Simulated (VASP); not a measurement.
# Sr3La (Fm-3m) in VASP: relaxation of volume and atoms at fixed shape with LDA

Aim: the relaxation of volume and atoms at fixed shape of Sr3La with LDA.

Program: VASP 6.6.1. These are calculated values, not measurements. Logs are shortened: lines on timing, memory, paths and dates and some standing lists are left out, and cuts for length are marked.

### 1 The cell of the first run

Symmetry: Fm-3m, No. 225, cubic system. Conventional cell: a = 9.172 Å, b = 9.172 Å, c = 9.172 Å, α = 90.00°, β = 90.00°, γ = 90.00°. Sr (site symmetry -43m) has 10 Sr at 3.97 to 4.59 Å and 4 La at 3.97 Å within 5.2 Å. Within 5.2 Å of Sr (site symmetry m-3m) lie 8 Sr at 3.97 Å and 6 La at 4.59 Å. Within 5.2 Å of La (site symmetry m-3m) lie 14 Sr at 3.97 to 4.59 Å.

### 2 Relaxation of volume and atoms at fixed shape, LDA

Contents of INCAR:

```
SYSTEM = Sr3La
PREC = Accurate
ENCUT = 500
EDIFF = 1E-7
ISMEAR = -1
SIGMA = 0.1
LREAL = .FALSE.
LASPH = .TRUE.
NELM = 200
ALGO = Normal
ISIF = 8
LWAVE = .FALSE.
LCHARG = .FALSE.
IBRION = 2
NSW = 60
EDIFFG = -0.02
GGA_COMPAT = .FALSE.
NELMIN = 4
LMAXMIX = 6
```

Contents of KPOINTS:

```
regular mesh
0
G
  4 4 4
  0 0 0
```

Contents of POSCAR:

```
Sr3La
1.0
    0.0000000000      4.5862120000      4.5862120000
    4.5862120000      0.0000000000      4.5862120000
    4.5862120000      4.5862120000      0.0000000000
Sr La
3 1
Direct
    0.2500000000      0.2500000000      0.2500000000
    0.7500000000      0.7500000000      0.7500000000
    0.5000000000      0.5000000000      0.5000000000
    0.0000000000      0.0000000000      0.0000000000
```

Potentials or basis: VASP PAW LDA potentials, release 64 (Sr_sv, La).

Run with:

```sh
$ cat potpaw_LDA.64/Sr_sv/POTCAR potpaw_LDA.64/La/POTCAR > POTCAR
$ mpirun -np 1 vasp_std > vasp.out
```

OUTCAR:

```text
SYSTEM = Sr3La
   PREC = Accurate
   ENCUT = 500
   EDIFF = 1E-7
   ISMEAR = -1
   LREAL = .FALSE.
   LASPH = .TRUE.
   NELM = 200
   ISIF = 8
   IBRION = 2
   NSW = 60
   EDIFFG = -0.02
   NELMIN = 4

 ion  position               nearest neighbor table
   1  0.250  0.250  0.250-   4 3.97   4 3.97   4 3.97   3 3.97   4 3.97   3 3.97   3 3.97   3 3.97
                             2 4.59   2 4.59   2 4.59   2 4.59   2 4.59   2 4.59
   2  0.750  0.750  0.750-   3 3.97   3 3.97   3 3.97   3 3.97   4 3.97   4 3.97   4 3.97   4 3.97
                             1 4.59   1 4.59   1 4.59   1 4.59   1 4.59   1 4.59
   3  0.500  0.500  0.500-   1 3.97   1 3.97   1 3.97   1 3.97   2 3.97   2 3.97   2 3.97   2 3.97

   4  0.000  0.000  0.000-   2 3.97   2 3.97   2 3.97   1 3.97   2 3.97   1 3.97   1 3.97   1 3.97

  LATTYP: Found a face centered cubic cell.
 ALAT       =     9.1724240000

  Lattice vectors:

 A1 = (   0.0000000000,   4.5862120000,   4.5862120000)
 A2 = (   4.5862120000,   0.0000000000,   4.5862120000)
 A3 = (   4.5862120000,   4.5862120000,   0.0000000000)

Analysis of symmetry for initial positions (statically):
=====================================================================
 Subroutine PRICEL returns:
 Original cell was already a primitive cell.

 Routine SETGRP: Setting up the symmetry group for a
 face centered cubic supercell.

 Subroutine GETGRP returns: Found 48 space group operations
 (whereof 48 operations were pure point group operations)
 out of a pool of 48 trial point group operations.

The static configuration has the point symmetry O_h .

Analysis of symmetry for dynamics (positions and initial velocities):
=====================================================================
 Subroutine PRICEL returns:
 Original cell was already a primitive cell.

 Routine SETGRP: Setting up the symmetry group for a
 face centered cubic supercell.

 Subroutine GETGRP returns: Found 48 space group operations
 (whereof 48 operations were pure point group operations)
 out of a pool of 48 trial point group operations.

The dynamic configuration has the point symmetry O_h .

 Subroutine INISYM returns: Found 48 space group operations
 (whereof 48 operations are pure point group operations),
 and found     1 'primitive' translations

----------------------------------------------------------------------------------------

                                     Primitive cell

  volume of cell :     192.9267

  direct lattice vectors                    reciprocal lattice vectors
     0.000000000  4.586212000  4.586212000    -0.109022435  0.109022435  0.109022435
     4.586212000  0.000000000  4.586212000     0.109022435 -0.109022435  0.109022435
     4.586212000  4.586212000  0.000000000     0.109022435  0.109022435 -0.109022435

  length of vectors
     6.485883210  6.485883210  6.485883210     0.188832397  0.188832397  0.188832397

  position of ions in fractional coordinates (direct lattice)
     0.250000000  0.250000000  0.250000000
     0.750000000  0.750000000  0.750000000
     0.500000000  0.500000000  0.500000000
     0.000000000  0.000000000  0.000000000

  ion indices of the primitive-cell ions
   primitive index   ion index
                 1           1
                 2           2
                 3           3
                 4           4

----------------------------------------------------------------------------------------

 KPOINTS: regular mesh

Automatic generation of k-mesh.
 Grid dimensions read from file:
 generate k-points for:    4    4    4

 Generating k-lattice:

  Cartesian coordinates                     Fractional coordinates (reciprocal lattice)
    -0.027255609  0.027255609  0.027255609     0.250000000  0.000000000  0.000000000
     0.027255609 -0.027255609  0.027255609     0.000000000  0.250000000  0.000000000
     0.027255609  0.027255609 -0.027255609     0.000000000  0.000000000  0.250000000

  Length of vectors
     0.047208099  0.047208099  0.047208099

  Shift w.r.t. Gamma in fractional coordinates (k-lattice)
     0.000000000  0.000000000  0.000000000

 Subroutine IBZKPT returns following result:
 ===========================================

 Found      8 irreducible k-points:

 Following reciprocal coordinates:
            Coordinates               Weight
  0.000000  0.000000  0.000000      1.000000
  0.250000  0.000000  0.000000      8.000000
  0.500000  0.000000  0.000000      4.000000
  0.250000  0.250000  0.000000      6.000000
  0.500000  0.250000  0.000000     24.000000
 -0.250000  0.250000  0.000000     12.000000
  0.500000  0.500000  0.000000      3.000000
 -0.250000  0.500000  0.250000      6.000000
   k-points           NKPTS =      8   k-points in BZ     NKDIM =      8   number of bands    NBANDS=     24
   number of dos      NEDOS =    301   number of ions     NIONS =      4
   total plane-waves  NPLWV = 110592
   dimension x,y,z NGX =    48 NGY =   48 NGZ =   48
   dimension x,y,z NGXF=    96 NGYF=   96 NGZF=   96
   ions per type =               3   1
   NGX,Y,Z   is equivalent  to a cutoff of  12.30, 12.30, 12.30 a.u.
   NGXF,Y,Z  is equivalent  to a cutoff of  24.61, 24.61, 24.61 a.u.
 SYSTEM =  Sr3La
   PREC   = accura    normal or accurate (medium, high low for compatibility)
   ISTART =      0    job   : 0-new  1-cont  2-samecut
   ICHARG =      2    charge: 1-file 2-atom 10-const
   ISPIN  =      1    spin polarized calculation?
   LNONCOLLINEAR =      F non collinear calculations
   LSORBIT =      F    spin-orbit coupling
   LASPH  =      T    aspherical Exc in radial PAW
   ENCUT  =  500.0 eV  36.75 Ry    6.06 a.u.  11.83 11.83 11.83*2*pi/ulx,y,z
   NELM   =    200;   NELMIN=  4; NELMDL= -5     # of ELM steps
   EDIFF  = 0.1E-06   stopping-criterion for ELM
   LREAL  =      F    real-space projection
   EDIFFG = -.2E-01   stopping-criterion for IOM
   NSW    =     60    number of steps for IOM
   IBRION =      2    ionic relax: 0-MD 1-quasi-New 2-CG
   NFREE  =      1    steps in history (QN), initial steepest desc. (CG)
   ISIF   =      8    stress and relaxation
   ISYM   =      2    0-nonsym 1-usesym 2-fastsym
   POTIM  = 0.5000    time-step for ionic-motion
   TEBEG  =    0.0;   TEEND  =   0.0 temperature during run
   PSTRESS=    0.0 pullay stress
   NELECT =      41.0000    total number of electrons
   NUPDOWN=      -1.0000    fix difference up-down
   EMIN   =  10.00;   EMAX   =-10.00  energy-range for DOS
   EFERMI =   0.00;   METHOD = LEGACY
   ISMEAR =    -1;   SIGMA  =   0.10  broadening in eV -4-tet -1-fermi 0-gaus
   EFERMI_NEDOS =   21; number of points for ismear=-14 and -15
   IALGO  =     38    algorithm
   IMIX   =      4    mixing-type and parameters
     AMIX     =   0.40;   BMIX     =  1.00
     AMIX_MAG =   1.60;   BMIX_MAG =  1.00
  volume/ion in A,a.u.               =      48.23       325.48
  Fermi-wavevector in a.u.,A,eV,Ry     =   0.976949  1.846166 12.985806  0.954430
  Thomas-Fermi vector in A             =   2.107608
   LORBIT       =      0    0 simple, 1 ext, 2 COOP (PROOUT), +10 PAW based schemes
   GGA     = CA    functional components
   LHFCALC =     F    Hartree Fock is set to
   AEXX    =    0.0000 exact exchange contribution
   IVDW    =     0    specifies the selected vdW correction
   LEPSILON=     F    determine dielectric tensor
   LRPA    =     F    only Hartree local field effects (RPA)
 conjugate gradient relaxation of ions
 non-spin polarized calculation
  energy-cutoff  :      500.00
  volume of cell :      192.93
 maximum number of plane-waves:      4916
   NGX = 23   NGY = 23   NGZ = 23

--------------------------------------- Ionic step        1  -------------------------------------------

 number of electron      41.0000001 magnetization

 Free energy of the ion-electron system (eV)
  ---------------------------------------------------
  ext. energy  EPLUGINS =         0.00000000
  ---------------------------------------------------
  free energy    TOTEN  =       -10.62053698 eV

  energy without entropy =      -10.40261102  energy(sigma->0) =      -10.51157400

------------------------ aborting loop because EDIFF is reached ----------------------------------------

  FORCE on cell =-STRESS in cart. coord.  units (eV):
  Direction    XX          YY          ZZ          XY          YZ          ZX
  --------------------------------------------------------------------------------------
  -------------------------------------------------------------------------------------
  Total       -1.9261199     -1.9261199     -1.9261199      0.0000000      0.0000000      0.0000000
  in kB      -15.9956363    -15.9956363    -15.9956363      0.0000000      0.0000000      0.0000000
  external PRESSURE =     -15.9956363 kB  Pullay stress =       0.0000000 kB

 VOLUME and BASIS-vectors are now :
 -----------------------------------------------------------------------------
  energy-cutoff  :      500.00
  volume of cell :      192.93
      direct lattice vectors                 reciprocal lattice vectors
     0.000000000  4.586212000  4.586212000    -0.109022435  0.109022435  0.109022435
     4.586212000  0.000000000  4.586212000     0.109022435 -0.109022435  0.109022435
     4.586212000  4.586212000  0.000000000     0.109022435  0.109022435 -0.109022435
[... 39 lines left out ...]
 POSITION                                       TOTAL-FORCE (eV/Angst)
 -----------------------------------------------------------------------------------
      2.23984      2.23984      2.23984         0.000000      0.000000      0.000000
      6.71951      6.71951      6.71951        -0.000000     -0.000000      0.000000
      4.47967      4.47967      4.47967        -0.000000     -0.000000     -0.000000
      4.47967      4.47967      0.00000        -0.000000     -0.000000     -0.000000
 -----------------------------------------------------------------------------------
    total drift:                               -0.000000     -0.000000     -0.000000

  FREE ENERGIE OF THE ION-ELECTRON SYSTEM (eV)
  ---------------------------------------------------
  free  energy   TOTEN  =       -10.7117028326 eV

  energy  without entropy=      -10.5092804037  energy(sigma->0) =      -10.61049162

--------------------------------------- Ionic step        3  -------------------------------------------

 number of electron      41.0000001 magnetization

 Free energy of the ion-electron system (eV)
  ---------------------------------------------------
  ext. energy  EPLUGINS =         0.00000000
  ---------------------------------------------------
  free energy    TOTEN  =       -10.72224894 eV

  energy without entropy =      -10.52558591  energy(sigma->0) =      -10.62391742

 E-fermi :   3.1573     XC(G=0):  -8.5306

 val. band max:        3.0308705554   @ k =   0.2500   0.2500   0.0000
 cond. band min:       3.1838147727   @ k =   0.5000   0.2500   0.0000
 fundamental gap:      0.1529442173
 Fermi energy:         3.1572511368

 k-point     1 :       0.0000    0.0000    0.0000
  band No.  band energies     occupation
      1     -32.6773      2.00000
      2     -32.5377      2.00000
      3     -32.5336      2.00000
      4     -30.1631      2.00000
      5     -14.8576      2.00000
      6     -14.8576      2.00000
[... 16 lines left out ...]
     23       3.8915      0.00129
     24       3.8915      0.00129
[... 209 lines left out ...]
 POSITION                                       TOTAL-FORCE (eV/Angst)
 -----------------------------------------------------------------------------------
      2.21694      2.21694      2.21694        -0.000000     -0.000000     -0.000000
      6.65081      6.65081      6.65081         0.000000      0.000000      0.000000
      4.43387      4.43387      4.43387        -0.000000      0.000000      0.000000
      0.00000      0.00000      0.00000        -0.000000      0.000000      0.000000
 -----------------------------------------------------------------------------------
    total drift:                               -0.000000     -0.000000     -0.000000

  FREE ENERGIE OF THE ION-ELECTRON SYSTEM (eV)
  ---------------------------------------------------
  free  energy   TOTEN  =       -10.7222489360 eV

  energy  without entropy=      -10.5255859127  energy(sigma->0) =      -10.62391742

 reached required accuracy - stopping structural energy minimisation
```

Run time: 4.1 min. Hardware: 1 thread of Intel Xeon (Emerald Rapids), shared host; peak memory 0.29 GiB.

Results:

| Item | Value |
| --- | --- |
| Free energy | -10.7222 eV |
| Relaxed volume | 43.58 Å³/atom |
| Relaxed cell | a = 6.270 Å, b = 6.270 Å, c = 6.270 Å, α = 60.00°, β = 60.00°, γ = 60.00° |
| Space group after relaxing (to 0.1 Å) | Fm-3m (No. 225) |
| Energy gained by relaxing | 25.4 meV/atom |
| Ionic steps | 3 |
| Pressure after relaxing | 0.0 GPa |
| Band gap on the k mesh | zero (an odd number of electrons rules out a gap without spin polarisation) |

The path:
```tsv
step	energy change (eV)	largest force (eV/Å)	pressure (GPa)	volume (Å³)
1	0.0000	0.0000	-1.60	192.93
2	-0.0912	0.0000	-0.57	179.79
3	-0.1017	0.0000	-0.04	174.33
```

Final structure:
```xyz
4
Lattice="0.0000 4.4339 4.4339 4.4339 0.0000 4.4339 4.4339 4.4339 0.0000" Properties=species:S:1:pos:R:3 pbc="T T T"
Sr    2.2169    2.2169    2.2169
Sr    6.6508    6.6508    6.6508
Sr    4.4339    4.4339    4.4339
La    0.0000    0.0000    0.0000
```

Caveat: the highest band is partly filled, so the run has too few bands; spin-orbit coupling is left out, which moves the levels of the heavy elements.

The gap in the log of VASP goes by the Fermi energy; the results here count the filled bands.